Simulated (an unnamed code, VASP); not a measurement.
# AlAs: VASP beside the unnamed code, part 2 of 3

Wanted: the spread between two codes on one cell, functional and k mesh. The cell is taken from a series of VASP runs on this material, whose earlier steps may have relaxed, scaled or displaced it; both programs get it as it stands.

VASP 6.6.1 and the unnamed code.

So far: Set-up; the unnamed code: zone-centre phonons, LDA.

**3. VASP: zone-centre phonons, LDA**

Level of this step: LDA; plane waves and PAW (As, Al) (VASP).

The same cell, functional (in two slightly different forms) and mesh now go to VASP, with its own data sets and cutoff.

Lines of VASP's logs that name or quote its potential files are left out.

INCAR

```
SYSTEM = AlAs
PREC = Accurate
ENCUT = 450
EDIFF = 1E-08
NELM = 100
ISMEAR = 0
SIGMA = 0.03
LREAL = .FALSE.
ALGO = Normal
GGA = CA
NBANDS = 10
LORBIT = 11
LWAVE = .FALSE.
LCHARG = .FALSE.
KPAR = 2
IBRION = 8
LEPSILON = .TRUE.
ISIF = 2
```

POSCAR

```
AlAs
1.0
    0.0000000000      2.8188019897      2.8188019897
    2.8188019897      0.0000000000      2.8188019897
    2.8188019897      2.8188019897      0.0000000000
As Al
1 1
Direct
    0.7500000000      0.7500000000      0.7500000000
    0.0000000000      0.0000000000      0.0000000000
```

KPOINTS

```
Automatic mesh
0
Gamma
10 10 10
0 0 0
```

PAW data sets: As and Al (LDA family, release 64).

Started as:

```
> mpirun -np 2 vasp_std
```

Numbers of over 12 decimals in the logs are rounded to 6 here.

Log:

```text
[banner, memory and clock lines left out]
running    2 mpi-ranks, on    1 nodes
 distrk:  each k-point on    1 cores,    2 groups
 distr:  one band on    1 cores,    1 groups

 POSCAR found type information on POSCAR AsAl
 POSCAR found :  2 types and       2 ions
 LDA part: xc-table for (Slater(with rela. corr.)+CA(PZ))
 , standard interpolation
 POSCAR, INCAR and KPOINTS ok, starting setup
 FFT: planning ... GRIDC
 FFT: planning ... GRID_SOFT
 FFT: planning ... GRID
 WAVECAR not read
 entering main loop
       N       E                     dE             d eps       ncg     rms          rms(c)
DAV:   1     0.108436817935E+02    0.10844E+02   -0.28427E+03   964   0.530E+02
DAV:   2    -0.100308625911E+02   -0.20875E+02   -0.20063E+02  1194   0.878E+01
DAV:   3    -0.108302326997E+02   -0.79937E+00   -0.79862E+00  1202   0.176E+01
DAV:   4    -0.108352997596E+02   -0.50671E-02   -0.50667E-02  1118   0.165E+00
DAV:   5    -0.108353549124E+02   -0.55153E-04   -0.55152E-04  1146   0.162E-01    0.340E+00
DAV:   6    -0.105768774231E+02    0.25848E+00   -0.42699E-01  1006   0.253E+00    0.192E+00
DAV:   7    -0.105192765816E+02    0.57601E-01   -0.19284E-01  1128   0.180E+00    0.666E-01
DAV:   8    -0.105157133846E+02    0.35632E-02   -0.13598E-02  1000   0.572E-01    0.913E-02
DAV:   9    -0.105156747159E+02    0.38669E-04   -0.74836E-04  1052   0.149E-01    0.418E-02
DAV:  10    -0.105156863310E+02   -0.11615E-04   -0.35916E-05  1050   0.326E-02    0.108E-02
DAV:  11    -0.105156875605E+02   -0.12296E-05   -0.25283E-06  1134   0.946E-03    0.620E-03
DAV:  12    -0.105156872160E+02    0.34449E-06   -0.15298E-06  1022   0.503E-03    0.129E-03
DAV:  13    -0.105156872194E+02   -0.33746E-08   -0.41375E-08  1098   0.136E-03
   1 F= -.10515687E+02 E0= -.10515687E+02  d E =-.522969E-15
 Linear response reoptimize wavefunctions to high precision
DAV:   1    -0.105156872177E+02    0.16589E-08   -0.50797E-09  1022   0.329E-04
DAV:   2    -0.105156872178E+02   -0.70486E-11   -0.90060E-11   542   0.693E-05
 Linear response G [H, r] |phi>, progress :
  Direction:   1
       N       E                     dE             d eps       ncg     rms
RMM:   1    -0.460365286257E+02   -0.46037E+02    0.18008E+01  2390   0.445E+01
RMM:   2    -0.361655974915E+02    0.98709E+01   -0.41160E+00  1549   0.115E+01
RMM:   3    -0.361336153606E+02    0.31982E-01   -0.10297E-01  1566   0.155E+00
RMM:   4    -0.361308019314E+02    0.28134E-02   -0.66928E-03  1662   0.237E-01
RMM:   5    -0.361303095636E+02    0.49237E-03   -0.48471E-04  1651   0.401E-02
RMM:   6    -0.361302707427E+02    0.38821E-04   -0.54462E-05  1712   0.785E-03
RMM:   7    -0.361302661815E+02    0.45612E-05   -0.10212E-05  1700   0.172E-03
RMM:   8    -0.361302655632E+02    0.61825E-06   -0.14637E-05  1691   0.564E-04
RMM:   9    -0.361302650086E+02    0.55462E-06    0.10911E-05  1390   0.327E-04
RMM:  10    -0.361302649019E+02    0.10671E-06    0.11005E-05  1121   0.288E-04
RMM:  11    -0.361302648234E+02    0.78501E-07   -0.21850E-06   989   0.287E-04
RMM:  12    -0.361302645544E+02    0.26903E-06    0.14865E-05   884   0.288E-04
RMM:  13    -0.361302640837E+02    0.47064E-06    0.33217E-06   746   0.285E-04
 Linear response G [H, r] |phi>, progress :
  Direction:   2
       N       E                     dE             d eps       ncg     rms
RMM:   1    -0.471873447372E+02   -0.47187E+02   -0.25551E+01  2375   0.431E+01
RMM:   2    -0.378087421981E+02    0.93786E+01   -0.33554E+00  1540   0.108E+01
RMM:   3    -0.377891636877E+02    0.19579E-01   -0.86223E-02  1571   0.142E+00
RMM:   4    -0.377863370978E+02    0.28266E-02   -0.64671E-03  1661   0.219E-01
RMM:   5    -0.377858457945E+02    0.49130E-03   -0.47577E-04  1648   0.376E-02
RMM:   6    -0.377858070327E+02    0.38762E-04   -0.51120E-05  1707   0.743E-03
RMM:   7    -0.377858025809E+02    0.44518E-05   -0.40697E-06  1699   0.172E-03
RMM:   8    -0.377858022900E+02    0.29093E-06    0.77563E-06  1688   0.641E-04
RMM:   9    -0.377858024920E+02   -0.20203E-06    0.63493E-06  1352   0.422E-04
RMM:  10    -0.377858022942E+02    0.19786E-06    0.16224E-05  1068   0.388E-04
RMM:  11    -0.377858024213E+02   -0.12715E-06    0.91830E-06   952   0.386E-04
RMM:  12    -0.377858022358E+02    0.18548E-06    0.55287E-06   846   0.385E-04
 Linear response G [H, r] |phi>, progress :
  Direction:   3
       N       E                     dE             d eps       ncg     rms
RMM:   1    -0.250453450534E+02   -0.25045E+02    0.19178E+02  2254   0.419E+01
RMM:   2    -0.228813256329E+02    0.21640E+01   -0.28655E+00  1531   0.994E+00
RMM:   3    -0.228874118864E+02   -0.60863E-02   -0.63402E-02  1542   0.139E+00
RMM:   4    -0.228877249371E+02   -0.31305E-03   -0.11183E-03  1631   0.217E-01
RMM:   5    -0.228877426382E+02   -0.17701E-04   -0.34389E-05  1647   0.368E-02
RMM:   6    -0.228877432300E+02   -0.59188E-06    0.16096E-06  1703   0.751E-03
RMM:   7    -0.228877432663E+02   -0.36247E-07    0.30144E-06  1676   0.170E-03
RMM:   8    -0.228877432770E+02   -0.10745E-07    0.26389E-06  1627   0.598E-04
RMM:   9    -0.228877433112E+02   -0.34123E-07    0.21275E-06  1346   0.359E-04
RMM:  10    -0.228877433081E+02    0.30895E-08    0.20885E-06  1159   0.318E-04
RMM:  11    -0.228877431072E+02    0.20085E-06    0.48694E-06   939   0.314E-04
RMM:  12    -0.228877432896E+02   -0.18243E-06    0.80520E-06   833   0.313E-04
[...]
RMM:   1    -0.113114765376E+01   -0.11311E+01   -0.48690E+00  7776   0.319E+00
RMM:   2    -0.116028945392E+01   -0.29142E-01   -0.13556E-02  5572   0.588E-01    0.147E+00
RMM:   3    -0.110610691435E+01    0.54183E-01   -0.35929E-02  5563   0.826E-01    0.810E-01
RMM:   4    -0.113626062841E+01   -0.30154E-01   -0.35818E-02  5593   0.864E-01    0.144E-01
RMM:   5    -0.114827338838E+01   -0.12013E-01   -0.10305E-03  5681   0.192E-01    0.187E-02
RMM:   6    -0.114882545661E+01   -0.55207E-03   -0.28829E-05  5838   0.304E-02    0.110E-02
RMM:   7    -0.114918128868E+01   -0.35583E-03   -0.17853E-06  5734   0.849E-03    0.811E-04
RMM:   8    -0.114918106488E+01    0.22380E-06   -0.64280E-08  6103   0.102E-03    0.406E-04
RMM:   9    -0.114918289293E+01   -0.18281E-05   -0.75865E-08  5939   0.323E-04    0.338E-05
RMM:  10    -0.114918385578E+01   -0.96285E-06   -0.14204E-07  4901   0.639E-05    0.121E-05
RMM:  11    -0.114918316739E+01    0.68839E-06    0.40813E-08  3414   0.498E-05    0.249E-06
 change of polarisation eV/A/(eV/A) component  1 :     2.137     0.647     0.361
 dielectric tensor                  component  1 :     9.632     2.616     1.459
 Linear response to external field, progress :
  Direction:   2
       N       E                     dE             d eps       ncg     rms          rms(c)
RMM:   1    -0.113145147322E+01   -0.11315E+01   -0.48720E+00  7776   0.319E+00
RMM:   2    -0.116029095015E+01   -0.28839E-01   -0.13535E-02  5568   0.588E-01    0.147E+00
RMM:   3    -0.110610917001E+01    0.54182E-01   -0.35904E-02  5562   0.825E-01    0.810E-01
RMM:   4    -0.113626446023E+01   -0.30155E-01   -0.35815E-02  5590   0.864E-01    0.144E-01
RMM:   5    -0.114827244438E+01   -0.12008E-01   -0.10319E-03  5678   0.192E-01    0.187E-02
RMM:   6    -0.114882618958E+01   -0.55375E-03   -0.29114E-05  5832   0.305E-02    0.110E-02
RMM:   7    -0.114918117513E+01   -0.35499E-03   -0.18069E-06  5739   0.849E-03    0.809E-04
RMM:   8    -0.114918137028E+01   -0.19515E-06   -0.54808E-08  6114   0.101E-03    0.406E-04
RMM:   9    -0.114918302571E+01   -0.16554E-05    0.75101E-09  5927   0.323E-04    0.344E-05
RMM:  10    -0.114918358231E+01   -0.55660E-06    0.73919E-08  4920   0.640E-05    0.120E-05
RMM:  11    -0.114918306549E+01    0.51682E-06    0.35497E-07  3360   0.498E-05    0.252E-06
 change of polarisation eV/A/(eV/A) component  2 :     0.581     2.137     0.366
 dielectric tensor                  component  2 :     2.346     9.632     1.477
 Linear response to external field, progress :
  Direction:   3
       N       E                     dE             d eps       ncg     rms          rms(c)
RMM:   1    -0.113184165251E+01   -0.11318E+01   -0.48759E+00  7776   0.319E+00
RMM:   2    -0.116028591042E+01   -0.28444E-01   -0.13608E-02  5572   0.588E-01    0.147E+00
RMM:   3    -0.110610733504E+01    0.54179E-01   -0.35934E-02  5562   0.826E-01    0.810E-01
RMM:   4    -0.113626065832E+01   -0.30153E-01   -0.35819E-02  5593   0.864E-01    0.144E-01
RMM:   5    -0.114827351615E+01   -0.12013E-01   -0.10306E-03  5679   0.192E-01    0.187E-02
RMM:   6    -0.114882520496E+01   -0.55169E-03   -0.28853E-05  5833   0.304E-02    0.110E-02
RMM:   7    -0.114918120579E+01   -0.35600E-03   -0.17861E-06  5738   0.849E-03    0.811E-04
RMM:   8    -0.114918141119E+01   -0.20540E-06   -0.63314E-08  6091   0.102E-03    0.406E-04
RMM:   9    -0.114918291024E+01   -0.14990E-05   -0.66695E-08  5932   0.323E-04    0.343E-05
RMM:  10    -0.114918351291E+01   -0.60267E-06    0.86345E-08  4901   0.640E-05    0.121E-05
RMM:  11    -0.114918325575E+01    0.25716E-06    0.88529E-08  3395   0.498E-05    0.253E-06
 change of polarisation eV/A/(eV/A) component  3 :     0.477     0.532     2.137
 dielectric tensor                  component  3 :     1.927     2.147     9.632
 Linear response DOF=           2
 Linear response progress:
  Degree of freedom:   1/  2
       N       E                     dE             d eps       ncg     rms          rms(c)
RMM:   1    -0.459087590842E-01   -0.45909E-01    0.85950E-02  7780   0.118E+00
RMM:   2    -0.461087196356E-01   -0.19996E-03   -0.10322E-03  5450   0.198E-01    0.879E-02
RMM:   3    -0.462413737228E-01   -0.13265E-03   -0.10728E-04  5603   0.438E-02    0.497E-02
RMM:   4    -0.466077458589E-01   -0.36637E-03   -0.87206E-05  5538   0.389E-02    0.635E-03
RMM:   5    -0.465992173660E-01    0.85285E-05   -0.65649E-06  5758   0.766E-03    0.218E-03
RMM:   6    -0.465937611323E-01    0.54562E-05   -0.11235E-07  5949   0.110E-03    0.128E-03
RMM:   7    -0.465907706141E-01    0.29905E-05   -0.79701E-08  5900   0.365E-04    0.182E-04
RMM:   8    -0.465906427331E-01    0.12788E-06   -0.26111E-08  6058   0.882E-05    0.186E-05
RMM:   9    -0.465906664423E-01   -0.23709E-07    0.28840E-08  6054   0.302E-05    0.312E-06
RMM:  10    -0.465906858591E-01   -0.19417E-07    0.41586E-08  6232   0.173E-05    0.216E-06
RMM:  11    -0.465906786626E-01    0.71965E-08    0.39216E-08  5305   0.152E-05    0.473E-07
 first order change of Fermi-energy   0.32954E-01
 force on displaced ion       1 direction 1 :  -9.397  -0.000  -0.000
 Born effective charge ion    1 direction 1 :  -2.146   0.000   0.000
 Linear response progress:
  Degree of freedom:   2/  2
       N       E                     dE             d eps       ncg     rms          rms(c)
RMM:   1    -0.701605445740E-02   -0.70161E-02    0.93538E-04  7931   0.538E-01
RMM:   2    -0.592900010631E-02    0.10871E-02   -0.56200E-04  5328   0.132E-01    0.494E-02
RMM:   3    -0.585916014613E-02    0.69840E-04   -0.34970E-06  5645   0.243E-02    0.300E-02
RMM:   4    -0.582802436838E-02    0.31136E-04   -0.16139E-05  5541   0.203E-02    0.219E-03
RMM:   5    -0.581999007225E-02    0.80343E-05   -0.48592E-07  5800   0.288E-03    0.671E-04
RMM:   6    -0.581731016441E-02    0.26799E-05   -0.18597E-07  5785   0.836E-04    0.225E-04
RMM:   7    -0.581690947309E-02    0.40069E-06   -0.31898E-07  5843   0.220E-04    0.414E-05
RMM:   8    -0.581686763323E-02    0.41840E-07   -0.31613E-08  5929   0.409E-05    0.170E-05
RMM:   9    -0.581688444331E-02   -0.16810E-07   -0.13904E-08  6031   0.202E-05    0.246E-06
RMM:  10    -0.581688172484E-02    0.27185E-08    0.88151E-09  5919   0.104E-05    0.714E-07
 first order change of Fermi-energy  -0.32672E-01
 force on displaced ion       2 direction 1 :  -9.401  -0.000  -0.000
 Born effective charge ion    2 direction 1 :   2.121   0.000   0.000
 Born effective charges drift removed
 Linear response finished
```

OUTCAR, selected parts (step 3):

```text
ion  position               nearest neighbor table
   1  0.750  0.750  0.750-   2 2.44   2 2.44   2 2.44   2 2.44
   2  0.000  0.000  0.000-   1 2.44   1 2.44   1 2.44   1 2.44

  LATTYP: Found a face centered cubic cell.
 ALAT       =     5.6376039794

 Subroutine GETGRP returns: Found 24 space group operations
 (whereof 24 operations were pure point group operations)

The static configuration has the point symmetry T_d .

 Found     47 irreducible k-points:

   k-points           NKPTS =     47   k-points in BZ     NKDIM =     47   number of bands    NBANDS=     10

   dimension x,y,z NGX =    28 NGY =   28 NGZ =   28
   dimension x,y,z NGXF=    56 NGYF=   56 NGZF=   56

   ENCUT  =  450.0 eV  33.07 Ry    5.75 a.u.   6.90  6.90  6.90*2*pi/ulx,y,z

   NELECT =       8.0000    total number of electrons

 k-points in reciprocal lattice and weights: Automatic mesh
   0.00000000  0.00000000  0.00000000       0.001
   0.10000000  0.00000000  0.00000000       0.008
   0.20000000  0.00000000  0.00000000       0.008
   0.30000000  0.00000000  0.00000000       0.008
   0.40000000  0.00000000  0.00000000       0.008
   0.50000000  0.00000000  0.00000000       0.004
   0.10000000  0.10000000  0.00000000       0.006
   0.20000000  0.10000000  0.00000000       0.024
   0.30000000  0.10000000  0.00000000       0.024
[...]
-0.30000000  0.40000000  0.20000000       0.024
  -0.30000000  0.50000000  0.20000000       0.012

 average (electrostatic) potential at core
       1 -52.8951       2 -74.2544

  Total       -0.0008458     -0.0008458     -0.0008458      0.0000000      0.0000000     -0.0000000
  in kB       -0.0302532     -0.0302532     -0.0302532      0.0000000      0.0000000     -0.0000000
  external PRESSURE =      -0.0302532 kB  Pullay stress =       0.0000000 kB

  energy-cutoff  :      450.00
  volume of cell :       44.79
      direct lattice vectors                 reciprocal lattice vectors
     0.000000000  2.818801990  2.818801990    -0.177380320  0.177380320  0.177380320
     2.818801990  0.000000000  2.818801990     0.177380320 -0.177380320  0.177380320
     2.818801990  2.818801990  0.000000000     0.177380320  0.177380320 -0.177380320

 POSITION                                       TOTAL-FORCE (eV/Angst)
 -----------------------------------------------------------------------------------
      4.22820      4.22820      4.22820         0.000000      0.000000      0.000000
      0.00000      0.00000      0.00000        -0.000000     -0.000000     -0.000000
 -----------------------------------------------------------------------------------
    total drift:                               -0.000000     -0.000000     -0.000000

 MACROSCOPIC STATIC DIELECTRIC TENSOR (including local field effects in DFT)
 ------------------------------------------------------
           9.632235     0.000000    -0.000000
           0.000000     9.632235     0.000000
          -0.000000     0.000000     9.632235
 ------------------------------------------------------

 PIEZOELECTRIC TENSOR (including local field effects)  for field in x, y, z        (C/m^2)
          XX          YY          ZZ          XY          YZ          ZX
  --------------------------------------------------------------------------------
  x     0.00000    -0.00000     0.00000     0.00000     0.66217     0.00000
  y    -0.00000     0.00000     0.00000     0.00000     0.00000     0.66217
  z    -0.00000     0.00000     0.00000     0.66217     0.00000     0.00000

 BORN EFFECTIVE CHARGES (including local field effects) (in |e|, cummulative output)
 ---------------------------------------------------------------------------------
 ion    1
    1    -2.13571     0.00000     0.00000
    2     0.00000    -2.13571     0.00000
    3    -0.00000    -0.00000    -2.13571
 ion    2
    1     2.13571     0.00000     0.00000
    2     0.00000     2.13571     0.00000
    3     0.00000     0.00000     2.13571

 Eigenvectors and eigenvalues of the dynamical matrix
 ----------------------------------------------------

   1 f  =   10.761558 THz    67.616865 2PiTHz  358.966946 cm-1    44.506209 meV
             X         Y         Z           dx          dy          dz
      4.228203  4.228203  4.228203     0.514474   -0.000000   -0.000000
      0.000000  0.000000  0.000000    -0.857506   -0.000000    0.000000

   2 f  =   10.761558 THz    67.616865 2PiTHz  358.966946 cm-1    44.506209 meV
             X         Y         Z           dx          dy          dz
      4.228203  4.228203  4.228203     0.000000    0.000000   -0.514474
      0.000000  0.000000  0.000000     0.000000    0.000000    0.857506

   3 f  =   10.761558 THz    67.616865 2PiTHz  358.966946 cm-1    44.506209 meV
             X         Y         Z           dx          dy          dz
      4.228203  4.228203  4.228203     0.000000   -0.514474   -0.000000
      0.000000  0.000000  0.000000     0.000000    0.857506   -0.000000

   4 f/i=    0.001078 THz     0.006775 2PiTHz    0.035966 cm-1     0.004459 meV
             X         Y         Z           dx          dy          dz
      4.228203  4.228203  4.228203    -0.840242    0.030279    0.168504
      0.000000  0.000000  0.000000    -0.504116    0.018166    0.101096

   5 f/i=    0.001078 THz     0.006775 2PiTHz    0.035966 cm-1     0.004459 meV
             X         Y         Z           dx          dy          dz
      4.228203  4.228203  4.228203     0.005526    0.848345   -0.124886
      0.000000  0.000000  0.000000     0.003315    0.508977   -0.074927

   6 f/i=    0.001078 THz     0.006775 2PiTHz    0.035966 cm-1     0.004459 meV
             X         Y         Z           dx          dy          dz
      4.228203  4.228203  4.228203     0.171113    0.121286    0.831461
      0.000000  0.000000  0.000000     0.102662    0.072767    0.498847

 MACROSCOPIC STATIC DIELECTRIC TENSOR IONIC CONTRIBUTION
 ------------------------------------------------------
           1.960405     0.000000     0.000000
           0.000000     1.960405     0.000000
           0.000000     0.000000     1.960405
 ------------------------------------------------------

 ELASTIC MODULI CONTR FROM IONIC RELAXATION (kBar)
 Direction    XX          YY          ZZ          XY          YZ          ZX
 --------------------------------------------------------------------------------
 XX          -0.0000      0.0000      0.0000      0.0000     -0.0000      0.0000
 YY           0.0000     -0.0000      0.0000      0.0000      0.0000     -0.0000
 ZZ           0.0000      0.0000     -0.0000     -0.0000      0.0000      0.0000
 XY           0.0000      0.0000     -0.0000   -237.3559      0.0000      0.0000
 YZ          -0.0000      0.0000      0.0000      0.0000   -237.3559      0.0000
 ZX           0.0000     -0.0000      0.0000      0.0000      0.0000   -237.3559
 --------------------------------------------------------------------------------

 PIEZOELECTRIC TENSOR IONIC CONTR  for field in x, y, z        (C/m^2)
          XX          YY          ZZ          XY          YZ          ZX
  --------------------------------------------------------------------------------
  x    -0.00000     0.00000     0.00000     0.00000    -0.64187     0.00000
  y     0.00000    -0.00000     0.00000     0.00000     0.00000    -0.64187
  z     0.00000     0.00000    -0.00000    -0.64187    -0.00000    -0.00000
```

The dielectric response converges more slowly with the mesh than energies do, so tensor and charges may still move on a finer one.

**4. Comparison**

Known differences besides the potentials themselves: the two LDA forms differ slightly; the data sets hold 18 valence electrons in the unnamed code (default PAW (the set named soft_2) files) and 8 in VASP; the cutoff is 420 eV in the unnamed code and 450 eV in VASP; VASP's log shows a relativistic correction to its local exchange, the unnamed code's none. Total energies have different zeros and are not compared.

Compared:

```tsv
quantity	unnamed code	VASP	difference
ε∞ xx	9.47	9.63	-1.69 %
ε∞ yy	9.47	9.63	-1.69 %
ε∞ zz	9.47	9.63	-1.69 %
Born charge of As1 (mean of the diagonal) (e)	-2.15	-2.14	-0.02
Born charge of Al2 (mean of the diagonal) (e)	2.15	2.14	+0.02
optical mode 1 to 3 (cm⁻¹)	356.5	359.0	-0.68 %
```

Modes are paired by rising frequency and degeneracy, not by their patterns, so a pair may still set unlike modes beside each other.

(Continued in part 3 of 3.)

[Lines on the potential files, build, host, timing and source positions are cut from VASP's logs without a mark.]

[Logs are printed without paths, hosts, clocks, repeated set-up lines and the standing remarks that a program may print on its own settings, such as how far it seeks lower states.]

[Hosts, paths, dates, database ids (printed as entryN), source tags and the programs' standing remarks are cut or masked in the printed files.]
